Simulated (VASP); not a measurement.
# YNi2B2C (I4/mmm) in VASP: notebook

Runs on YNi2B2C. Level: PBEsol. Tasks: single point.

Program: VASP 6.6.1. These are calculated values, not measurements. Logs are shortened: lines on timing, memory, paths and dates and some standing lists are left out, and cuts for length are marked.

## 1. The cell of the first run

It takes space group I4/mmm (No. 139, tetragonal). The conventional cell has a = 3.468 Å, b = 3.468 Å, c = 10.217 Å, α = 90.00°, β = 90.00°, γ = 90.00°. Within 3.2 Å of Y (site symmetry 4/mmm) lie 4 C at 2.45 Å and 8 B at 2.87 Å and 8 Ni at 3.09 Å. Within 2.7 Å of Ni (site symmetry -4m2) lie 4 B at 2.04 Å and 4 Ni at 2.45 Å. B (site symmetry 4mm) has 1 C at 1.48 Å and 4 Ni at 2.04 Å within 2.1 Å. C (site symmetry 4/mmm) has 2 B at 1.48 Å within 2.0 Å.

## 2. Single point, PBEsol (10.24 Å³/atom)

INCAR reads:

```
SYSTEM = YNi2B2C
ALGO = Normal
EDIFF = 1E-6
ENCUT = 520
GGA = PS
ISIF = 2
ISMEAR = 0
LASPH = .TRUE.
LCHARG = .FALSE.
LREAL = .FALSE.
LWAVE = .FALSE.
NBANDS = 30
NELM = 60
PREC = Accurate
SIGMA = 0.1
```

KPOINTS reads:

```
k-points
0
G
  14 14 14
  0 0 0
```

POSCAR reads:

```
YNi2B2C
1.0
   -1.7338500377      1.7338500377      5.1084654160
    1.7338500377     -1.7338500377      5.1084654160
    1.7338500377      1.7338500377     -5.1084654160
Y Ni B C
1 2 2 1
Direct
    0.5000000000      0.5000000000      0.0000000000
    0.7500000000      0.2500000000      0.5000000000
    0.2500000000      0.7500000000      0.5000000000
    0.1451255544      0.1451255544      0.0000000000
    0.8548744456      0.8548744456      0.0000000000
    0.0000000000      0.0000000000      0.0000000000
```

Potentials or basis: VASP PAW PBE potentials, release 64 (Y_sv, Ni, B, C).

Command:

```console
$ cat potpaw_PBE.64/Y_sv/POTCAR potpaw_PBE.64/Ni/POTCAR potpaw_PBE.64/B/POTCAR potpaw_PBE.64/C/POTCAR > POTCAR
$ mpirun -np 1 vasp_std > vasp.out
```

OUTCAR:

```text
SYSTEM = YNi2B2C
   EDIFF = 1E-6
   ENCUT = 520
   GGA = PS
   ISIF = 2
   ISMEAR = 0
   LASPH = .TRUE.
   LREAL = .FALSE.
   NELM = 60
   PREC = Accurate

 ion  position               nearest neighbor table
   1  0.500  0.500  0.000-   6 2.45   6 2.45   6 2.45   6 2.45   4 2.87   4 2.87   5 2.87   4 2.87
                             5 2.87   4 2.87   5 2.87   5 2.87   3 3.09   2 3.09   3 3.09   3 3.09
   2  0.750  0.250  0.500-   5 2.04   4 2.04   5 2.04   4 2.04   3 2.45   3 2.45   3 2.45   3 2.45
                             1 3.09   1 3.09   1 3.09   1 3.09
   3  0.250  0.750  0.500-   5 2.04   4 2.04   5 2.04   4 2.04   2 2.45   2 2.45   2 2.45   2 2.45
                             1 3.09   1 3.09   1 3.09   1 3.09
   4  0.145  0.145  0.000-   6 1.48   3 2.04   2 2.04   2 2.04   3 2.04   1 2.87   1 2.87   1 2.87
                             1 2.87
   5  0.855  0.855  0.000-   6 1.48   3 2.04   2 2.04   2 2.04   3 2.04   1 2.87   1 2.87   1 2.87
                             1 2.87
   6  0.000  0.000  0.000-   4 1.48   5 1.48   1 2.45   1 2.45   1 2.45   1 2.45

  LATTYP: Found a body centered tetragonal cell.
 ALAT       =     3.4677000754
 C/A-ratio  =     2.9463132941

  Lattice vectors:

 A1 = (  -1.7338500377,   1.7338500377,   5.1084654160)
 A2 = (   1.7338500377,  -1.7338500377,   5.1084654160)
 A3 = (   1.7338500377,   1.7338500377,  -5.1084654160)

Analysis of symmetry for initial positions (statically):
=====================================================================
 Subroutine PRICEL returns:
 Original cell was already a primitive cell.

 Routine SETGRP: Setting up the symmetry group for a
 body centered tetragonal supercell.

 Subroutine GETGRP returns: Found 16 space group operations
 (whereof 16 operations were pure point group operations)
 out of a pool of 16 trial point group operations.

The static configuration has the point symmetry D_4h.

Analysis of symmetry for dynamics (positions and initial velocities):
=====================================================================
 Subroutine PRICEL returns:
 Original cell was already a primitive cell.

 Routine SETGRP: Setting up the symmetry group for a
 body centered tetragonal supercell.

 Subroutine GETGRP returns: Found 16 space group operations
 (whereof 16 operations were pure point group operations)
 out of a pool of 16 trial point group operations.

The dynamic configuration has the point symmetry D_4h.

 Subroutine INISYM returns: Found 16 space group operations
 (whereof 16 operations are pure point group operations),
 and found     1 'primitive' translations

[... 106 lines left out ...]
   IBRION =     -1    ionic relax: 0-MD 1-quasi-New 2-CG
   NFREE  =      0    steps in history (QN), initial steepest desc. (CG)
   ISIF   =      2    stress and relaxation
   ISYM   =      2    0-nonsym 1-usesym 2-fastsym
   POTIM  = 0.5000    time-step for ionic-motion
   TEBEG  =    0.0;   TEEND  =   0.0 temperature during run
   PSTRESS=    0.0 pullay stress
   NELECT =      41.0000    total number of electrons
   NUPDOWN=      -1.0000    fix difference up-down
   EMIN   =  10.00;   EMAX   =-10.00  energy-range for DOS
   EFERMI =   0.00;   METHOD = LEGACY
   ISMEAR =     0;   SIGMA  =   0.10  broadening in eV -4-tet -1-fermi 0-gaus
   EFERMI_NEDOS =   21; number of points for ismear=-14 and -15
   IALGO  =     38    algorithm
   IMIX   =      4    mixing-type and parameters
     AMIX     =   0.40;   BMIX     =  1.00
     AMIX_MAG =   1.60;   BMIX_MAG =  1.00
  volume/ion in A,a.u.               =      10.24        69.09
  Fermi-wavevector in a.u.,A,eV,Ry     =   1.430688  2.703608 27.849333  2.046868
  Thomas-Fermi vector in A             =   2.550506
   LORBIT       =      0    0 simple, 1 ext, 2 COOP (PROOUT), +10 PAW based schemes
   GGA     = PS    functional components
   LHFCALC =     F    Hartree Fock is set to
   AEXX    =    0.0000 exact exchange contribution
   IVDW    =     0    specifies the selected vdW correction
   LEPSILON=     F    determine dielectric tensor
   LRPA    =     F    only Hartree local field effects (RPA)
 non-spin polarized calculation
 Gauss-broadening in eV      SIGMA  =   0.10
  energy-cutoff  :      520.00
  volume of cell :       61.43
 maximum number of plane-waves:      1683
   NGX = 21   NGY = 21   NGZ = 21

 number of electron      41.0000007 magnetization

 Free energy of the ion-electron system (eV)
  ---------------------------------------------------
  ext. energy  EPLUGINS =         0.00000000
  ---------------------------------------------------
  free energy    TOTEN  =       -46.12642860 eV

  energy without entropy =      -46.11038662  energy(sigma->0) =      -46.11840761

 E-fermi :   7.7273     XC(G=0): -12.5116

 val. band max:        7.7272455077   @ k =  -0.3571   0.1429   0.0714
 cond. band min:       7.7299365974   @ k =  -0.3571   0.5000   0.2857
 fundamental gap:      0.0026910897
 Fermi energy:         7.7272991027

 k-point     1 :       0.0000    0.0000    0.0000
  band No.  band energies     occupation
      1     -34.1365      2.00000
      2     -14.3026      2.00000
      3     -14.1197      2.00000
      4     -14.1197      2.00000
      5      -6.1024      2.00000
      6      -1.4308      2.00000
[... 781 lines left out ...]
     29      14.4486      0.00000
     30      15.9185      0.00000

 [... further k-points ...]

------------------------ aborting loop because EDIFF is reached ----------------------------------------

  FORCE on cell =-STRESS in cart. coord.  units (eV):
  Direction    XX          YY          ZZ          XY          YZ          ZX
  --------------------------------------------------------------------------------------
  -------------------------------------------------------------------------------------
  Total        2.6037786      2.6037786      2.5068480      0.0000000     -0.0000000      0.0000000
  in kB       67.9111555     67.9111555     65.3830334      0.0000000     -0.0000000      0.0000000
  external PRESSURE =      67.0684481 kB  Pullay stress =       0.0000000 kB

 VOLUME and BASIS-vectors are now :
 -----------------------------------------------------------------------------
  energy-cutoff  :      520.00
  volume of cell :       61.43
      direct lattice vectors                 reciprocal lattice vectors
    -1.733850038  1.733850038  5.108465416     0.000000000  0.288375574  0.097876751
     1.733850038 -1.733850038  5.108465416     0.288375574  0.000000000  0.097876751
     1.733850038  1.733850038 -5.108465416     0.288375574  0.288375574  0.000000000

 POSITION                                       TOTAL-FORCE (eV/Angst)
 -----------------------------------------------------------------------------------
      0.00000      0.00000      5.10847        -0.000000     -0.000000     -0.000000
      0.00000      1.73385      2.55423        -0.000000     -0.000000     -0.000000
      1.73385      0.00000      2.55423        -0.000000     -0.000000      0.000000
      0.00000      0.00000      1.48274        -0.000000     -0.000000      0.030373
      0.00000      0.00000      8.73419         0.000000      0.000000     -0.030373
      0.00000      0.00000      0.00000        -0.000000     -0.000000     -0.000000
 -----------------------------------------------------------------------------------
    total drift:                               -0.000000     -0.000000      0.000000

  FREE ENERGIE OF THE ION-ELECTRON SYSTEM (eV)
  ---------------------------------------------------
  free  energy   TOTEN  =       -46.1264285981 eV

  energy  without entropy=      -46.1103866177  energy(sigma->0) =      -46.11840761
```

Wall time 24 min (1 thread of Oxide Virtual Turin-like, shared host); peak memory 0.62 GiB.

What came out:

```
Free energy            : -46.1264 eV
Pressure               : 6.7 GPa
Largest force          : 0.030 eV/Å
Band gap on the k mesh : zero (an odd number of electrons rules out a gap without spin polarisation)
```

Forces on the atoms (eV/Å):
```
Y    0.000  0.000  0.000
Ni   0.000  0.000  0.000
Ni   0.000  0.000  0.000
B    0.000  0.000  0.030
B    0.000  0.000 -0.030
C    0.000  0.000  0.000
```

Caveat: the cell stands under pressure; the PAW data sets were made with another functional, which shifts forces and pressure a little; an odd number of electrons without spin polarisation forces a metal; a magnetic or distorted state may lie lower. Spin polarisation is off, so any magnetic state and its effect on volume and gap are missing.

## 3. Single point, PBEsol

This run uses another cell than the first one, of 10.55 Å³/atom.

INCAR reads:

```
  PREC = Accurate
  ENCUT = 520
  EDIFF = 1E-7
  ISMEAR = 0
  SIGMA = 0.1
  LREAL = False
  LASPH = True
  NELM = 60
  ALGO = Normal
  ISIF = 2
  LWAVE = False
  LCHARG = True
  GGA = PS
  LELF = True
  LVHAR = True
  NBANDS = 30
```

KPOINTS reads:

```
Automatic mesh
0
Gamma
  14 14 14
```

POSCAR reads:

```
YNi2B2C
1.0
   -1.7508421666      1.7508421666      5.1647320258
    1.7508421666     -1.7508421666      5.1647320258
    1.7508421666      1.7508421666     -5.1647320258
Y Ni B C
1 2 2 1
Direct
    0.5000000000      0.5000000000      0.0000000000
    0.7500000000      0.2500000000      0.5000000000
    0.2500000000      0.7500000000      0.5000000000
    0.1444834988      0.1444834988      0.0000000000
    0.8555165012      0.8555165012      0.0000000000
    0.0000000000      0.0000000000      0.0000000000
```

Potentials or basis: VASP PAW PBE potentials, release 64 (Y_sv, Ni, B, C).

Command:

```console
$ cat potpaw_PBE.64/Y_sv/POTCAR potpaw_PBE.64/Ni/POTCAR potpaw_PBE.64/B/POTCAR potpaw_PBE.64/C/POTCAR > POTCAR
$ mpirun -np 1 vasp_std > vasp.out
```

OUTCAR:

```text
PREC = Accurate
   ENCUT = 520
   EDIFF = 1E-7
   ISMEAR = 0
   LREAL = False
   LASPH = True
   NELM = 60
   ISIF = 2
   GGA = PS

 ion  position               nearest neighbor table
   1  0.500  0.500  0.000-   6 2.48   6 2.48   6 2.48   6 2.48   4 2.89   4 2.89   5 2.89   4 2.89
                             5 2.89   4 2.89   5 2.89   5 2.89   3 3.12   2 3.12   3 3.12   3 3.12
   2  0.750  0.250  0.500-   5 2.06   4 2.06   5 2.06   4 2.06   3 2.48   3 2.48   3 2.48   3 2.48
                             1 3.12   1 3.12   1 3.12   1 3.12
   3  0.250  0.750  0.500-   5 2.06   4 2.06   5 2.06   4 2.06   2 2.48   2 2.48   2 2.48   2 2.48
                             1 3.12   1 3.12   1 3.12   1 3.12
[... 1006 lines left out ...]
  Total        0.0536226      0.0536226     -0.0263905      0.0000000      0.0000000      0.0000000
  in kB        1.3566146      1.3566146     -0.6676618      0.0000000      0.0000000      0.0000000
  external PRESSURE =       0.6818558 kB  Pullay stress =       0.0000000 kB

 VOLUME and BASIS-vectors are now :
 -----------------------------------------------------------------------------
  energy-cutoff  :      520.00
  volume of cell :       63.33
      direct lattice vectors                 reciprocal lattice vectors
    -1.750842167  1.750842167  5.164732026     0.000000000  0.285576855  0.096810444
     1.750842167 -1.750842167  5.164732026     0.285576855  0.000000000  0.096810444
     1.750842167  1.750842167 -5.164732026     0.285576855  0.285576855  0.000000000

 POSITION                                       TOTAL-FORCE (eV/Angst)
 -----------------------------------------------------------------------------------
      0.00000      0.00000      5.16473        -0.000000     -0.000000     -0.000000
      0.00000      1.75084      2.58237        -0.000000     -0.000000     -0.000000
      1.75084      0.00000      2.58237        -0.000000     -0.000000     -0.000000
      0.00000      0.00000      1.49244         0.000000      0.000000      0.027750
      0.00000      0.00000      8.83703         0.000000      0.000000     -0.027750
      0.00000      0.00000      0.00000        -0.000000     -0.000000     -0.000000
 -----------------------------------------------------------------------------------
    total drift:                                0.000000     -0.000000      0.000000

  FREE ENERGIE OF THE ION-ELECTRON SYSTEM (eV)
  ---------------------------------------------------
  free  energy   TOTEN  =       -46.1648721243 eV

  energy  without entropy=      -46.1481385391  energy(sigma->0) =      -46.15650533
```

OSZICAR:

```text
N       E                     dE             d eps       ncg     rms          rms(c)
[... 11 lines left out ...]
DAV:  12    -0.461652934553E+02    0.30418E-02   -0.16505E-02 23086   0.107E+00    0.362E-01
DAV:  13    -0.461652023932E+02    0.91062E-04   -0.12596E-03 17312   0.235E-01    0.288E-01
DAV:  14    -0.461648901709E+02    0.31222E-03   -0.74026E-04 20034   0.346E-01    0.946E-02
DAV:  15    -0.461648846006E+02    0.55703E-05   -0.60181E-05 20806   0.468E-02    0.487E-02
DAV:  16    -0.461648729788E+02    0.11622E-04   -0.25312E-05 19342   0.624E-02    0.108E-02
DAV:  17    -0.461648727861E+02    0.19267E-06   -0.20597E-06 17992   0.103E-02    0.974E-03
DAV:  18    -0.461648721015E+02    0.68464E-06   -0.15239E-06 20904   0.145E-02    0.158E-03
DAV:  19    -0.461648721243E+02   -0.22805E-07   -0.86380E-08  8876   0.188E-03
   1 F= -.46164872E+02 E0= -.46156505E+02  d E =-.167336E-01
```

Wall time 35 min (1 thread of Oxide Virtual Turin-like, shared host); peak memory 0.7 GiB.

Results:

| Property | Result |
| --- | --- |
| Free energy | -46.1649 eV |
| Pressure | 0.1 GPa |
| Largest force | 0.028 eV/Å |
| Band gap on the k mesh | zero (an odd number of electrons rules out a gap without spin polarisation) |

Forces on the atoms (eV/Å):
```
Y    0.000  0.000  0.000
Ni   0.000  0.000  0.000
Ni   0.000  0.000  0.000
B    0.000  0.000  0.028
B    0.000  0.000 -0.028
C    0.000  0.000  0.000
```

Caveat: the PAW data sets were made with another functional, which shifts forces and pressure a little; an odd number of electrons without spin polarisation forces a metal; a magnetic or distorted state may lie lower. Spin polarisation is off, so any magnetic state and its effect on volume and gap are missing.

## 4. Single point, PBEsol (10.87 Å³/atom)

This run uses another cell than the first one, of 10.87 Å³/atom.

INCAR reads:

```
SYSTEM = YNi2B2C
  PREC = Accurate
  ENCUT = 520
  EDIFF = 1E-6
  ISMEAR = 0
  SIGMA = 0.1
  LREAL = .False.
  LASPH = .True.
  NELM = 60
  ALGO = Normal
  ISIF = 2
  LWAVE = .False.
  LCHARG = .False.
  GGA = PS
  NBANDS = 30
```

KPOINTS reads:

```
regular mesh
0
Gamma
  14 14 14
  0 0 0
```

POSCAR reads:

```
YNi2B2C
1.0
   -1.7680385426      1.7680385426      5.2166963220
    1.7680385426     -1.7680385426      5.2166963220
    1.7680385426      1.7680385426     -5.2166963220
Y Ni B C
1 2 2 1
Direct
    0.5000000000      0.5000000000      0.0000000000
    0.7500000000      0.2500000000      0.5000000000
    0.2500000000      0.7500000000      0.5000000000
    0.1438808758      0.1438808758      0.0000000000
    0.8561191242      0.8561191242      0.0000000000
    0.0000000000      0.0000000000      0.0000000000
```

Command:

```console
$ cat potpaw_PBE.64/Y_sv/POTCAR potpaw_PBE.64/Ni/POTCAR potpaw_PBE.64/B/POTCAR potpaw_PBE.64/C/POTCAR > POTCAR
$ mpirun -np 1 vasp_std > vasp.out
```

Run time: 31 min. Hardware: 1 thread of Oxide Virtual Turin-like, shared host; peak memory 0.71 GiB.

Results (log left out):

| Item | Value |
| --- | --- |
| Free energy | -46.1324 eV |
| Pressure | -5.3 GPa |
| Largest force | 0.026 eV/Å |
| Band gap on the k mesh | zero (an odd number of electrons rules out a gap without spin polarisation) |

Forces in eV/Å, atoms in the order of the input:
```
Y    0.000  0.000  0.000
Ni   0.000  0.000  0.000
Ni   0.000  0.000  0.000
B    0.000  0.000  0.026
B    0.000  0.000 -0.026
C    0.000  0.000  0.000
```

Stress tensor (GPa, compression positive):
```
-5.25  0.00  0.00
 0.00 -5.25  0.00
 0.00  0.00 -5.33
```

Levels at points of the mesh, in eV from the Fermi level:
| k point | band 18 | band 19 | band 20 | band 21 | band 22 | band 23 |
| --- | --- | --- | --- | --- | --- | --- |
| (0.00, 0.00, 0.00) | -1.16 | -0.74 | -0.74 | -0.55 | -0.49 | 0.34 |
| (0.50, 0.00, 0.00) | -2.08 | -2.06 | -1.69 | 0.81 | 1.46 | 2.68 |
| (0.50, 0.50, 0.00) | -1.67 | -1.49 | -1.49 | -0.98 | -0.03 | 1.69 |
| (0.50, 0.50, 0.50) | -1.33 | -1.18 | -0.55 | 0.33 | 2.31 | 2.31 |

Caveat: the cell stands under tension; the PAW data sets were made with another functional, which shifts forces and pressure a little; an odd number of electrons without spin polarisation forces a metal; a magnetic or distorted state may lie lower. Spin polarisation is off, so any magnetic state and its effect on volume and gap are missing.

## 5. The runs side by side

```tsv
cell	gap on the mesh (eV)	pressure (GPa)	largest force (eV/Å)
a = 5.666 Å, angles 144.4, 144.4, 51.3°, 6 atoms, atomic positions A	none	6.7	0.03
a = 5.728 Å, angles 144.4, 144.4, 51.2°, 6 atoms, atomic positions B	none	0.1	0.03
a = 5.785 Å, angles 144.4, 144.4, 51.2°, 6 atoms, atomic positions C	none	-5.3	0.03
```

Alike in all rows: task single point; level PBEsol; potentials or basis VASP PAW PBE potentials, release 64 (Y_sv, Ni, B, C); no spin polarisation; k mesh 14 × 14 × 14; cutoff (eV) 520; smearing gaussian 0.1 eV.

Caveats: the PAW data sets were made with another functional, which shifts forces and pressure a little; an odd number of electrons without spin polarisation forces a metal; a magnetic or distorted state may lie lower; the cell stands under pressure (at least some runs); the cell stands under tension (at least some runs).

Absolute energies hang on the potentials; compare differences alone.
